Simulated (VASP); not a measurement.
# LiGe12 (a cell with a defect) in VASP: single point with PBE

Aim: the single point of LiGe12 (a cell with a defect) with PBE.

Program: VASP 6.6.1. These are calculated values, not measurements. Logs are shortened: lines on timing, memory, paths and dates and some standing lists are left out, and cuts for length are marked.

### 1 The cell of the first run

The cell holds a defect, 13 atoms: a = 6.021 Å, b = 6.021 Å, c = 7.131 Å, α = 90.00°, β = 90.00°, γ = 90.00°.

### 2 Single point, PBE

Input file INCAR:

```
SYSTEM = LiGe12
PREC = Accurate
ENCUT = 650
EDIFF = 1E-6
ISMEAR = 0
SIGMA = 0.05
LREAL = .False.
LASPH = .True.
NELM = 120
ALGO = Normal
ISIF = 2
LWAVE = .False.
LCHARG = .True.
GGA = PE
LVHAR = .True.
NBANDS = 98
GGA_COMPAT = .False.
KPAR = 4
```

Input file KPOINTS:

```
Automatic mesh
0
Gamma
  4 4 4
  0 0 0
```

Input file POSCAR:

```
LiGe12
1.0
    6.0209108791      0.0000000000      0.0000000000
    0.0000000000      6.0209108791      0.0000000000
    0.0000000000      0.0000000000      7.1306845632
Ge Li
12 1
Direct
    0.0870898561      0.0870898561      0.0000000000
    0.4129101439      0.5870898561      0.7500000000
    0.9129101439      0.9129101439      0.5000000000
    0.5870898561      0.4129101439      0.2500000000
    0.1705470826      0.3704075755      0.2517379997
    0.1295924245      0.6705470826      0.0017379997
    0.8294529174      0.6295924245      0.7517379997
    0.8704075755      0.3294529174      0.5017379997
    0.6705470826      0.1295924245      0.9982620003
    0.6295924245      0.8294529174      0.2482620003
    0.3294529174      0.8704075755      0.4982620003
    0.3704075755      0.1705470826      0.7482620003
   -0.6294529174     -0.4295924245      1.0517379997
```

Potentials or basis: VASP PAW PBE potentials, release 64 (Ge_d, Li_sv).

Launch:

```
$ cat potpaw_PBE.64/Ge_d/POTCAR potpaw_PBE.64/Li_sv/POTCAR > POTCAR
$ mpirun -np 4 vasp_std > vasp.out
```

OUTCAR:

```text
SYSTEM = LiGe12
   PREC = Accurate
   ENCUT = 650
   EDIFF = 1E-6
   ISMEAR = 0
   LREAL = .False.
   LASPH = .True.
   NELM = 120
   ISIF = 2
   GGA = PE

 ion  position               nearest neighbor table
   1  0.087  0.087  0.000-   6 2.52   9 2.52   5 2.53  12 2.53
   2  0.413  0.587  0.750-  13 2.17  12 2.52   7 2.52   6 2.53  11 2.53
   3  0.913  0.913  0.500-   8 2.52  11 2.52  10 2.53   7 2.53
   4  0.587  0.413  0.250-  13 2.14  10 2.52   5 2.52   8 2.53   9 2.53
   5  0.171  0.370  0.252-  13 2.22   4 2.52   1 2.53   8 2.55   6 2.55
   6  0.130  0.671  0.002-  13 1.61   1 2.52   2 2.53   7 2.55   5 2.55
   7  0.829  0.630  0.752-   2 2.52   3 2.53   6 2.55   8 2.55
   8  0.870  0.329  0.502-   3 2.52   4 2.53   5 2.55   7 2.55
   9  0.671  0.130  0.998-   1 2.52   4 2.53  10 2.55  12 2.55
  10  0.630  0.829  0.248-   4 2.52   3 2.53   9 2.55  11 2.55  13 2.61
  11  0.329  0.870  0.498-   3 2.52   2 2.53  10 2.55  12 2.55
  12  0.370  0.171  0.748-   2 2.52   1 2.53   9 2.55  11 2.55
  13  0.371  0.570  0.052-   6 1.61   4 2.14   2 2.17   5 2.22  10 2.61

  LATTYP: Found a simple tetragonal cell.
 ALAT       =     6.0209108791
 C/A-ratio  =     1.1843198988

  Lattice vectors:

 A1 = (   6.0209108791,   0.0000000000,   0.0000000000)
 A2 = (   0.0000000000,   6.0209108791,   0.0000000000)
 A3 = (   0.0000000000,   0.0000000000,   7.1306845632)

Analysis of symmetry for initial positions (statically):
=====================================================================
 Subroutine PRICEL returns:
 Original cell was already a primitive cell.

 Routine SETGRP: Setting up the symmetry group for a
 simple tetragonal supercell.

 Subroutine GETGRP returns: Found  1 space group operations
 (whereof  1 operations were pure point group operations)
 out of a pool of 16 trial point group operations.

The static configuration has the point symmetry C_1 .

Analysis of symmetry for dynamics (positions and initial velocities):
=====================================================================
 Subroutine PRICEL returns:
 Original cell was already a primitive cell.

 Routine SETGRP: Setting up the symmetry group for a
 simple tetragonal supercell.

 Subroutine GETGRP returns: Found  1 space group operations
 (whereof  1 operations were pure point group operations)
 out of a pool of 16 trial point group operations.

The dynamic configuration has the point symmetry C_1 .

 Subroutine INISYM returns: Found  1 space group operations
 (whereof  1 operations are pure point group operations),
 and found     1 'primitive' translations

----------------------------------------------------------------------------------------

                                     Primitive cell

  volume of cell :     258.4971

  direct lattice vectors                    reciprocal lattice vectors
     6.020910879  0.000000000  0.000000000     0.166087826  0.000000000  0.000000000
     0.000000000  6.020910879  0.000000000     0.000000000  0.166087826  0.000000000
     0.000000000  0.000000000  7.130684563     0.000000000  0.000000000  0.140238990

  length of vectors
     6.020910879  6.020910879  7.130684563     0.166087826  0.166087826  0.140238990

  position of ions in fractional coordinates (direct lattice)
     0.087089856  0.087089856  0.000000000
     0.412910144  0.587089856  0.750000000
     0.912910144  0.912910144  0.500000000
     0.587089856  0.412910144  0.250000000
     0.170547083  0.370407576  0.251738000
     0.129592424  0.670547083  0.001738000
     0.829452917  0.629592424  0.751738000
     0.870407576  0.329452917  0.501738000
     0.670547083  0.129592424  0.998262000
     0.629592424  0.829452917  0.248262000
     0.329452917  0.870407576  0.498262000
     0.370407576  0.170547083  0.748262000
     0.370547083  0.570407575  0.051738000

  ion indices of the primitive-cell ions
   primitive index   ion index
                 1           1
                 2           2
                 3           3
                 4           4
                 5           5
                 6           6
                 7           7
                 8           8
                 9           9
                10          10
                11          11
                12          12
                13          13

----------------------------------------------------------------------------------------

 KPOINTS: Automatic mesh

Automatic generation of k-mesh.
 Grid dimensions read from file:
 generate k-points for:    4    4    4

 Generating k-lattice:

  Cartesian coordinates                     Fractional coordinates (reciprocal lattice)
     0.041521957  0.000000000  0.000000000     0.250000000  0.000000000  0.000000000
     0.000000000  0.041521957  0.000000000     0.000000000  0.250000000  0.000000000
     0.000000000  0.000000000  0.035059747     0.000000000  0.000000000  0.250000000

  Length of vectors
     0.041521957  0.041521957  0.035059747

  Shift w.r.t. Gamma in fractional coordinates (k-lattice)
     0.000000000  0.000000000  0.000000000

 Subroutine IBZKPT returns following result:
 ===========================================

 Found     36 irreducible k-points:

 Following reciprocal coordinates:
            Coordinates               Weight
  0.000000  0.000000  0.000000      1.000000
  0.250000  0.000000  0.000000      2.000000
  0.000000  0.250000  0.000000      2.000000
  0.500000  0.000000  0.000000      1.000000
  0.000000  0.500000  0.000000      1.000000
  0.250000  0.250000  0.000000      2.000000
[... 16 lines left out ...]
 -0.250000  0.500000  0.250000      2.000000
  0.500000 -0.250000  0.250000      2.000000
 [... further k-points ...]
   k-points           NKPTS =     36   k-points in BZ     NKDIM =     36   number of bands    NBANDS=     98
   number of dos      NEDOS =    301   number of ions     NIONS =     13
   total plane-waves  NPLWV = 150000
   dimension x,y,z NGX =    50 NGY =   50 NGZ =   60
   dimension x,y,z NGXF=   100 NGYF=  100 NGZF=  120
   ions per type =              12   1
   NGX,Y,Z   is equivalent  to a cutoff of  13.81, 13.81, 13.99 a.u.
   NGXF,Y,Z  is equivalent  to a cutoff of  27.61, 27.61, 27.98 a.u.
 SYSTEM =  LiGe12
   PREC   = accura    normal or accurate (medium, high low for compatibility)
   ISTART =      0    job   : 0-new  1-cont  2-samecut
   ICHARG =      2    charge: 1-file 2-atom 10-const
   ISPIN  =      1    spin polarized calculation?
   LNONCOLLINEAR =      F non collinear calculations
   LSORBIT =      F    spin-orbit coupling
   LASPH  =      T    aspherical Exc in radial PAW
   ENCUT  =  650.0 eV  47.77 Ry    6.91 a.u.  12.52 12.52 14.82*2*pi/ulx,y,z
   NELM   =    120;   NELMIN=  2; NELMDL= -5     # of ELM steps
   EDIFF  = 0.1E-05   stopping-criterion for ELM
   LREAL  =      F    real-space projection
   EDIFFG = 0.1E-04   stopping-criterion for IOM
   NSW    =      0    number of steps for IOM
   IBRION =     -1    ionic relax: 0-MD 1-quasi-New 2-CG
   NFREE  =      0    steps in history (QN), initial steepest desc. (CG)
   ISIF   =      2    stress and relaxation
   ISYM   =      2    0-nonsym 1-usesym 2-fastsym
   POTIM  = 0.5000    time-step for ionic-motion
   TEBEG  =    0.0;   TEEND  =   0.0 temperature during run
   PSTRESS=    0.0 pullay stress
   NELECT =     171.0000    total number of electrons
   NUPDOWN=      -1.0000    fix difference up-down
   EMIN   =  10.00;   EMAX   =-10.00  energy-range for DOS
   EFERMI =   0.00;   METHOD = LEGACY
   ISMEAR =     0;   SIGMA  =   0.05  broadening in eV -4-tet -1-fermi 0-gaus
   EFERMI_NEDOS =   21; number of points for ismear=-14 and -15
   IALGO  =     38    algorithm
   IMIX   =      4    mixing-type and parameters
     AMIX     =   0.40;   BMIX     =  1.00
     AMIX_MAG =   1.60;   BMIX_MAG =  1.00
  volume/ion in A,a.u.               =      19.88       134.19
  Fermi-wavevector in a.u.,A,eV,Ry     =   1.426445  2.695590 27.684386  2.034745
  Thomas-Fermi vector in A             =   2.546721
   LORBIT       =      0    0 simple, 1 ext, 2 COOP (PROOUT), +10 PAW based schemes
   GGA     = PE    functional components
   LHFCALC =     F    Hartree Fock is set to
   AEXX    =    0.0000 exact exchange contribution
   IVDW    =     0    specifies the selected vdW correction
   LEPSILON=     F    determine dielectric tensor
   LRPA    =     F    only Hartree local field effects (RPA)
 non-spin polarized calculation
 Gauss-broadening in eV      SIGMA  =   0.05
  energy-cutoff  :      650.00
  volume of cell :      258.50
 maximum number of plane-waves:      9773
   NGX = 25   NGY = 25   NGZ = 29

 number of electron     171.0000001 magnetization

 Free energy of the ion-electron system (eV)
  ---------------------------------------------------
  ext. energy  EPLUGINS =         0.00000000
  ---------------------------------------------------
  free energy    TOTEN  =       -50.03473568 eV

  energy without entropy =      -50.02707898  energy(sigma->0) =      -50.03090733

 E-fermi :   5.9408     XC(G=0): -10.4952

 val. band max:        5.9407956060   @ k =  -0.2500   0.2500   0.0000
 cond. band min:       5.9492146095   @ k =   0.0000   0.5000   0.0000
 fundamental gap:      0.0084190036
 Fermi energy:         5.9408109518

 k-point     1 :       0.0000    0.0000    0.0000
  band No.  band energies     occupation
      1     -41.9276      2.00000
      2     -19.6095      2.00000
      3     -19.5843      2.00000
      4     -19.5626      2.00000
      5     -19.4009      2.00000
      6     -19.3903      2.00000
[... 89 lines left out ...]
     96       9.4123      0.00000
     97       9.6540      0.00000

 k-point     2 :       0.2500    0.0000    0.0000
  band No.  band energies     occupation
      1     -41.9275      2.00000
      2     -19.6095      2.00000
      3     -19.5849      2.00000
      4     -19.5627      2.00000
      5     -19.4001      2.00000
      6     -19.3895      2.00000
[... 2289 lines left out ...]
     96       8.9346      0.00000
     97       9.0155      0.00000

 [... further k-points ...]

 [bands above 97 left out]

------------------------ aborting loop because EDIFF is reached ----------------------------------------

  FORCE on cell =-STRESS in cart. coord.  units (eV):
  Direction    XX          YY          ZZ          XY          YZ          ZX
  --------------------------------------------------------------------------------------
  -------------------------------------------------------------------------------------
  Total       19.7737174      7.9310324      9.0835172     -6.7477273     -3.4199662      3.4876903
  in kB      122.5584565     49.1569223     56.3000788    -41.8227400    -21.1971160     21.6168733
  external PRESSURE =      76.0051525 kB  Pullay stress =       0.0000000 kB

 VOLUME and BASIS-vectors are now :
 -----------------------------------------------------------------------------
  energy-cutoff  :      650.00
  volume of cell :      258.50
      direct lattice vectors                 reciprocal lattice vectors
     6.020910879  0.000000000  0.000000000     0.166087826  0.000000000  0.000000000
     0.000000000  6.020910879  0.000000000     0.000000000  0.166087826  0.000000000
     0.000000000  0.000000000  7.130684563     0.000000000  0.000000000  0.140238990

 POSITION                                       TOTAL-FORCE (eV/Angst)
 -----------------------------------------------------------------------------------
      0.52436      0.52436      0.00000        -0.018549      0.188524      0.006135
      2.48610      3.53482      5.34801         0.167572     -0.014342     -1.882432
      5.49655      5.49655      3.56534        -0.022137     -0.118715      0.009873
      3.53482      2.48610      1.78267         1.197317     -1.095281      1.237402
      1.02685      2.23019      1.79506        -0.762070     -0.857628      0.921077
      0.78026      4.03730      0.01239       -10.390634      4.354629     -2.734750
      4.99406      3.79072      5.36041         0.012899      0.136991      0.055514
      5.24065      1.98361      3.57774        -0.011778      0.088908     -0.012686
      4.03730      0.78026      7.11829        -0.027613     -0.045271     -0.064596
      3.79072      4.99406      1.77028         0.031517      0.385425      0.089745
      1.98361      5.24065      3.55295        -0.005123     -0.004838      0.003325
      2.23019      1.02685      5.33562         0.026128     -0.018753     -0.125180
      2.23103      3.43437      0.36893         9.802472     -2.999648      2.496574
 -----------------------------------------------------------------------------------
    total drift:                                0.000586      0.000073     -0.000519

  FREE ENERGIE OF THE ION-ELECTRON SYSTEM (eV)
  ---------------------------------------------------
  free  energy   TOTEN  =       -50.0347356763 eV

  energy  without entropy=      -50.0270789797  energy(sigma->0) =      -50.03090733
```

Wall time 6.9 min (4 MPI ranks of Intel Xeon Platinum 8375C at 2.90GHz (Ice Lake), shared host); peak memory 0.93 GiB.

Results:

```yaml
Free_energy: -50.0347 eV
Pressure: 7.6 GPa
Largest_force: 11.593 eV/Å
Band_gap_on_the_k_mesh: zero (an odd number of electrons rules out a gap without spin polarisation)
```

Forces on the atoms (eV/Å):
```
Ge   -0.019   0.189   0.006
Ge    0.168  -0.014  -1.882
Ge   -0.022  -0.119   0.010
Ge    1.197  -1.095   1.237
Ge   -0.762  -0.858   0.921
Ge  -10.391   4.355  -2.735
Ge    0.013   0.137   0.056
Ge   -0.012   0.089  -0.013
Ge   -0.028  -0.045  -0.065
Ge    0.032   0.385   0.090
Ge   -0.005  -0.005   0.003
Ge    0.026  -0.019  -0.125
Li    9.802  -3.000   2.497
```

Caveat: atoms lie so close that the PAW spheres overlap strongly, which falsifies energies and pressures; an odd number of electrons without spin polarisation forces a metal; a magnetic or distorted state may lie lower.
